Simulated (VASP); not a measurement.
# RbBa3 (Pm-3m) in VASP: a series of runs

Runs on RbBa3. Level: PBEsol. Tasks: single point.

Everything below comes from runs of VASP 6.6.1. Logs are shortened: lines on timing, memory, paths and dates and some standing lists are left out, and cuts for length are marked.

**1. The cell of the first run**

Symmetry: Pm-3m, No. 221, cubic system. The conventional cell has a = 6.290 Å, b = 6.290 Å, c = 6.290 Å, α = 90.00°, β = 90.00°, γ = 90.00°. Within 5.8 Å of Rb (site symmetry m-3m) lie 12 Ba at 4.45 Å. Within 5.8 Å of Ba (site symmetry 4/mmm) lie 4 Rb at 4.45 Å and 8 Ba at 4.45 Å.

**2. Single point, PBEsol (Na replaced by Rb, lengths x 1.040, strained)**

The input, INCAR:

```
SYSTEM = RbBa3
PREC = Accurate ; ENCUT = 520
EDIFF = 1E-7 ; ISMEAR = 0
SIGMA = 0.1 ; LREAL = .False.
LASPH = .True. ; NELM = 100
ALGO = Normal ; ISIF = 2
LWAVE = .False. ; LCHARG = .True.
GGA = PS ; LELF = .True.
LVHAR = .True. ; NBANDS = 28
```

The input, KPOINTS:

```
Automatic mesh
0
Gamma
  4 4 4
  0 0 0
```

The input, POSCAR:

```
RbBa3
1.0
    6.2897282991      0.0000000000      0.0000000000
    0.0000000000      6.2897282991      0.0000000000
    0.0000000000      0.0000000000      6.2897282991
Rb Ba
1 3
Direct
    0.0000000000      0.0000000000      0.0000000000
    0.0000000000      0.5000000000      0.5000000000
    0.5000000000      0.0000000000      0.5000000000
    0.5000000000      0.5000000000      0.0000000000
```

Potentials or basis: VASP PAW PBE potentials, release 64 (Rb_sv, Ba_sv).

Command:

```
$ cat potpaw_PBE.64/Rb_sv/POTCAR potpaw_PBE.64/Ba_sv/POTCAR > POTCAR
$ mpirun -np 1 vasp_std > vasp.out
```

OUTCAR:

```text
SYSTEM = RbBa3
   PREC = Accurate
   ENCUT = 520
   EDIFF = 1E-7
   ISMEAR = 0
   LREAL = .False.
   LASPH = .True.
   NELM = 100
   ISIF = 2
   GGA = PS

 ion  position               nearest neighbor table
   1  0.000  0.000  0.000-   2 4.45   3 4.45   4 4.45   2 4.45   3 4.45   2 4.45   4 4.45   2 4.45
                             3 4.45   4 4.45   3 4.45   4 4.45
   2  0.000  0.500  0.500-   1 4.45   3 4.45   4 4.45   1 4.45   4 4.45   1 4.45   3 4.45   1 4.45
                             3 4.45   4 4.45   4 4.45   3 4.45
   3  0.500  0.000  0.500-   1 4.45   2 4.45   4 4.45   1 4.45   4 4.45   2 4.45   4 4.45   4 4.45
                             1 4.45   2 4.45   1 4.45   2 4.45
   4  0.500  0.500  0.000-   1 4.45   2 4.45   3 4.45   2 4.45   3 4.45   1 4.45   3 4.45   3 4.45
                             1 4.45   2 4.45   2 4.45   1 4.45

  LATTYP: Found a simple cubic cell.
 ALAT       =     6.2897282991

  Lattice vectors:

 A1 = (   6.2897282991,   0.0000000000,   0.0000000000)
 A2 = (   0.0000000000,   6.2897282991,   0.0000000000)
 A3 = (   0.0000000000,   0.0000000000,   6.2897282991)

Analysis of symmetry for initial positions (statically):
=====================================================================
 Subroutine PRICEL returns:
 Original cell was already a primitive cell.

 Routine SETGRP: Setting up the symmetry group for a
 simple cubic supercell.

 Subroutine GETGRP returns: Found 48 space group operations
 (whereof 48 operations were pure point group operations)
 out of a pool of 48 trial point group operations.

The static configuration has the point symmetry O_h .

Analysis of symmetry for dynamics (positions and initial velocities):
=====================================================================
 Subroutine PRICEL returns:
 Original cell was already a primitive cell.

 Routine SETGRP: Setting up the symmetry group for a
 simple cubic supercell.

 Subroutine GETGRP returns: Found 48 space group operations
 (whereof 48 operations were pure point group operations)
 out of a pool of 48 trial point group operations.

The dynamic configuration has the point symmetry O_h .

 Subroutine INISYM returns: Found 48 space group operations
 (whereof 48 operations are pure point group operations),
 and found     1 'primitive' translations

----------------------------------------------------------------------------------------

                                     Primitive cell

  volume of cell :     248.8259

  direct lattice vectors                    reciprocal lattice vectors
     6.289728299  0.000000000  0.000000000     0.158989380  0.000000000  0.000000000
     0.000000000  6.289728299  0.000000000     0.000000000  0.158989380  0.000000000
     0.000000000  0.000000000  6.289728299     0.000000000  0.000000000  0.158989380

  length of vectors
     6.289728299  6.289728299  6.289728299     0.158989380  0.158989380  0.158989380

  position of ions in fractional coordinates (direct lattice)
     0.000000000  0.000000000  0.000000000
     0.000000000  0.500000000  0.500000000
     0.500000000  0.000000000  0.500000000
     0.500000000  0.500000000  0.000000000

  ion indices of the primitive-cell ions
   primitive index   ion index
                 1           1
                 2           2
                 3           3
                 4           4

----------------------------------------------------------------------------------------

 KPOINTS: Automatic mesh

Automatic generation of k-mesh.
 Grid dimensions read from file:
 generate k-points for:    4    4    4

 Generating k-lattice:

  Cartesian coordinates                     Fractional coordinates (reciprocal lattice)
     0.039747345  0.000000000  0.000000000     0.250000000  0.000000000  0.000000000
     0.000000000  0.039747345  0.000000000     0.000000000  0.250000000  0.000000000
     0.000000000  0.000000000  0.039747345     0.000000000  0.000000000  0.250000000

  Length of vectors
     0.039747345  0.039747345  0.039747345

  Shift w.r.t. Gamma in fractional coordinates (k-lattice)
     0.000000000  0.000000000  0.000000000

 Subroutine IBZKPT returns following result:
 ===========================================

 Found     10 irreducible k-points:

 Following reciprocal coordinates:
            Coordinates               Weight
  0.000000  0.000000  0.000000      1.000000
  0.250000  0.000000  0.000000      6.000000
  0.500000  0.000000  0.000000      3.000000
  0.250000  0.250000  0.000000     12.000000
  0.500000  0.250000  0.000000     12.000000
  0.500000  0.500000  0.000000      3.000000
  0.250000  0.250000  0.250000      8.000000
  0.500000  0.250000  0.250000     12.000000
  0.500000  0.500000  0.250000      6.000000
  0.500000  0.500000  0.500000      1.000000
   k-points           NKPTS =     10   k-points in BZ     NKDIM =     10   number of bands    NBANDS=     28
   number of dos      NEDOS =    301   number of ions     NIONS =      4
   total plane-waves  NPLWV = 110592
   dimension x,y,z NGX =    48 NGY =   48 NGZ =   48
   dimension x,y,z NGXF=    96 NGYF=   96 NGZF=   96
   ions per type =               1   3
   NGX,Y,Z   is equivalent  to a cutoff of  12.69, 12.69, 12.69 a.u.
   NGXF,Y,Z  is equivalent  to a cutoff of  25.37, 25.37, 25.37 a.u.
 SYSTEM =  RbBa3
   PREC   = accura    normal or accurate (medium, high low for compatibility)
   ISTART =      0    job   : 0-new  1-cont  2-samecut
   ICHARG =      2    charge: 1-file 2-atom 10-const
   ISPIN  =      1    spin polarized calculation?
   LNONCOLLINEAR =      F non collinear calculations
   LSORBIT =      F    spin-orbit coupling
   LASPH  =      T    aspherical Exc in radial PAW
   ENCUT  =  520.0 eV  38.22 Ry    6.18 a.u.  11.69 11.69 11.69*2*pi/ulx,y,z
   NELM   =    100;   NELMIN=  2; NELMDL= -5     # of ELM steps
   EDIFF  = 0.1E-06   stopping-criterion for ELM
   LREAL  =      F    real-space projection
   EDIFFG = 0.1E-05   stopping-criterion for IOM
   NSW    =      0    number of steps for IOM
   IBRION =     -1    ionic relax: 0-MD 1-quasi-New 2-CG
   NFREE  =      0    steps in history (QN), initial steepest desc. (CG)
   ISIF   =      2    stress and relaxation
   ISYM   =      2    0-nonsym 1-usesym 2-fastsym
   POTIM  = 0.5000    time-step for ionic-motion
   TEBEG  =    0.0;   TEEND  =   0.0 temperature during run
   PSTRESS=    0.0 pullay stress
   NELECT =      39.0000    total number of electrons
   NUPDOWN=      -1.0000    fix difference up-down
   EMIN   =  10.00;   EMAX   =-10.00  energy-range for DOS
   EFERMI =   0.00;   METHOD = LEGACY
   ISMEAR =     0;   SIGMA  =   0.10  broadening in eV -4-tet -1-fermi 0-gaus
   EFERMI_NEDOS =   21; number of points for ismear=-14 and -15
   IALGO  =     38    algorithm
   IMIX   =      4    mixing-type and parameters
     AMIX     =   0.40;   BMIX     =  1.00
     AMIX_MAG =   1.60;   BMIX_MAG =  1.00
  volume/ion in A,a.u.               =      62.21       419.79
  Fermi-wavevector in a.u.,A,eV,Ry     =   0.882669  1.668002 10.600358  0.779104
  Thomas-Fermi vector in A             =   2.003331
   LORBIT       =      0    0 simple, 1 ext, 2 COOP (PROOUT), +10 PAW based schemes
   GGA     = PS    functional components
   LHFCALC =     F    Hartree Fock is set to
   AEXX    =    0.0000 exact exchange contribution
   IVDW    =     0    specifies the selected vdW correction
   LEPSILON=     F    determine dielectric tensor
   LRPA    =     F    only Hartree local field effects (RPA)
 non-spin polarized calculation
 Gauss-broadening in eV      SIGMA  =   0.10
  energy-cutoff  :      520.00
  volume of cell :      248.83
 maximum number of plane-waves:      6776
 NGX is ok and might be reduce to    48
   NGX = 23   NGY = 23   NGZ = 23

 number of electron      39.0000002 magnetization

 Free energy of the ion-electron system (eV)
  ---------------------------------------------------
  ext. energy  EPLUGINS =         0.00000000
  ---------------------------------------------------
  free energy    TOTEN  =        -6.92272402 eV

  energy without entropy =       -6.89168380  energy(sigma->0) =       -6.90720391

 E-fermi :   1.3953     XC(G=0):  -7.3218

 val. band max:        1.3725444740   @ k =   0.2500   0.2500   0.0000
 cond. band min:       1.4332796513   @ k =   0.0000   0.0000   0.0000
 fundamental gap:      0.0607351773
 Fermi energy:         1.3953209497

 k-point     1 :       0.0000    0.0000    0.0000
  band No.  band energies     occupation
      1     -27.6534      2.00000
      2     -27.6110      2.00000
      3     -27.6110      2.00000
      4     -26.5000      2.00000
      5     -12.9634      2.00000
      6     -12.9634      2.00000
[... 20 lines left out ...]
     27       3.5762      0.00000
     28       3.5762      0.00000

 k-point     2 :       0.2500    0.0000    0.0000
  band No.  band energies     occupation
      1     -27.6479      2.00000
      2     -27.6163      2.00000
      3     -27.6109      2.00000
      4     -26.5001      2.00000
      5     -12.9367      2.00000
      6     -12.9367      2.00000
[... 20 lines left out ...]
     27       3.1617      0.00000
     28       3.8249      0.00000

 k-point     3 :       0.5000    0.0000    0.0000
  band No.  band energies     occupation
      1     -27.6391      2.00000
      2     -27.6251      2.00000
      3     -27.6109      2.00000
      4     -26.5002      2.00000
      5     -12.8991      2.00000
      6     -12.8991      2.00000
[... 20 lines left out ...]
     27       3.0443      0.00000
     28       3.2317      0.00000

 k-point     4 :       0.2500    0.2500    0.0000
  band No.  band energies     occupation
      1     -27.6431      2.00000
      2     -27.6179      2.00000
      3     -27.6140      2.00000
      4     -26.5002      2.00000
      5     -12.9487      2.00000
      6     -12.9090      2.00000
[... 144 lines left out ...]
     27       3.2187      0.00000
     28       3.3978      0.00000

 k-point     9 :       0.5000    0.5000    0.2500
  band No.  band energies     occupation
      1     -27.6249      2.00000
      2     -27.6249      2.00000
      3     -27.6249      2.00000
      4     -26.5002      2.00000
      5     -13.0056      2.00000
      6     -12.9445      2.00000
[... 20 lines left out ...]
     27       3.1401      0.00000
     28       3.1443      0.00000

 k-point    10 :       0.5000    0.5000    0.5000
  band No.  band energies     occupation
      1     -27.6248      2.00000
      2     -27.6248      2.00000
      3     -27.6248      2.00000
      4     -26.5002      2.00000
      5     -13.0565      2.00000
      6     -12.9486      2.00000
[... 20 lines left out ...]
     27       2.8910      0.00000
     28       3.3759      0.00000

------------------------ aborting loop because EDIFF is reached ----------------------------------------

  FORCE on cell =-STRESS in cart. coord.  units (eV):
  Direction    XX          YY          ZZ          XY          YZ          ZX
  --------------------------------------------------------------------------------------
  -------------------------------------------------------------------------------------
  Total        0.3407266      0.3407266      0.3407266     -0.0000000      0.0000000     -0.0000000
  in kB        2.1939211      2.1939211      2.1939211     -0.0000000      0.0000000     -0.0000000
  external PRESSURE =       2.1939211 kB  Pullay stress =       0.0000000 kB

 VOLUME and BASIS-vectors are now :
 -----------------------------------------------------------------------------
  energy-cutoff  :      520.00
  volume of cell :      248.83
      direct lattice vectors                 reciprocal lattice vectors
     6.289728299  0.000000000  0.000000000     0.158989380  0.000000000  0.000000000
     0.000000000  6.289728299  0.000000000     0.000000000  0.158989380  0.000000000
     0.000000000  0.000000000  6.289728299     0.000000000  0.000000000  0.158989380

 POSITION                                       TOTAL-FORCE (eV/Angst)
 -----------------------------------------------------------------------------------
      0.00000      0.00000      0.00000         0.000000      0.000000      0.000000
      0.00000      3.14486      3.14486         0.000000      0.000000      0.000000
      3.14486      0.00000      3.14486         0.000000      0.000000      0.000000
      3.14486      3.14486      0.00000         0.000000      0.000000      0.000000
 -----------------------------------------------------------------------------------
    total drift:                                0.000000     -0.000000     -0.000000

  FREE ENERGIE OF THE ION-ELECTRON SYSTEM (eV)
  ---------------------------------------------------
  free  energy   TOTEN  =        -6.9227240194 eV

  energy  without entropy=       -6.8916837996  energy(sigma->0) =       -6.90720391
```

Run time: 39 s. Hardware: 1 thread of Intel Xeon 6975P-C (Granite Rapids), shared host; peak memory 0.33 GiB.

Results:

- Free energy: -6.9227 eV
- Pressure: 0.2 GPa
- Band gap on the k mesh: zero (an odd number of electrons rules out a gap without spin polarisation)

Caveat: the cell differs from its parent crystal (Na replaced by Rb, lengths x 1.040, strained); the PAW data sets were made with another functional, which shifts forces and pressure a little; spin-orbit coupling is left out, which moves the levels of the heavy elements.

**3. Single point, PBEsol (Na replaced by Rb, lengths x 1.040, strained)**

The input, INCAR:

```
ALGO = Fast
EDIFF = 1E-6
ENCUT = 520
GGA = PS
ISIF = 2
ISMEAR = 0
LASPH = T
LCHARG = F
LREAL = F
LWAVE = F
NBANDS = 28
NELM = 60
PREC = Accurate
SIGMA = 0.1
```

The input, KPOINTS:

```
k-points
0
Gamma
  8 8 8
```

POSCAR is that of step 2.

Potentials or basis: VASP PAW PBE potentials, release 64 (Rb_sv, Ba_sv).

Command:

```
$ cat potpaw_PBE.64/Rb_sv/POTCAR potpaw_PBE.64/Ba_sv/POTCAR > POTCAR
$ mpirun -np 1 vasp_std > vasp.out
```

Wall time 2.5 min (1 thread of Intel Xeon 6975P-C (Granite Rapids), shared host); peak memory 0.45 GiB.

Results (log left out):

| Item | Value |
| --- | --- |
| Free energy | -6.9380 eV |
| Pressure | 0.3 GPa |
| Band gap on the k mesh | zero (an odd number of electrons rules out a gap without spin polarisation) |

Levels at points of the mesh, in eV from the Fermi level:
```csv
k point,band 17,band 18,band 19,band 20,band 21,band 22,band 23,band 24
"(0.00, 0.00, 0.00)",-2.73,-0.85,-0.51,-0.51,0.03,0.03,0.03,2.12
"(0.50, 0.00, 0.00)",-1.59,-1.33,-0.14,0.37,0.44,0.67,0.67,1.04
"(0.50, 0.50, 0.00)",-0.63,-0.63,-0.45,-0.35,0.64,0.72,0.79,0.79
"(0.50, 0.50, 0.50)",-0.81,-0.81,-0.81,-0.78,1.04,1.13,1.13,1.13
```

Caveat: the cell differs from its parent crystal (Na replaced by Rb, lengths x 1.040, strained); the PAW data sets were made with another functional, which shifts forces and pressure a little; spin-orbit coupling is left out, which moves the levels of the heavy elements.

The gap in the log of VASP goes by the Fermi energy; the results here count the filled bands.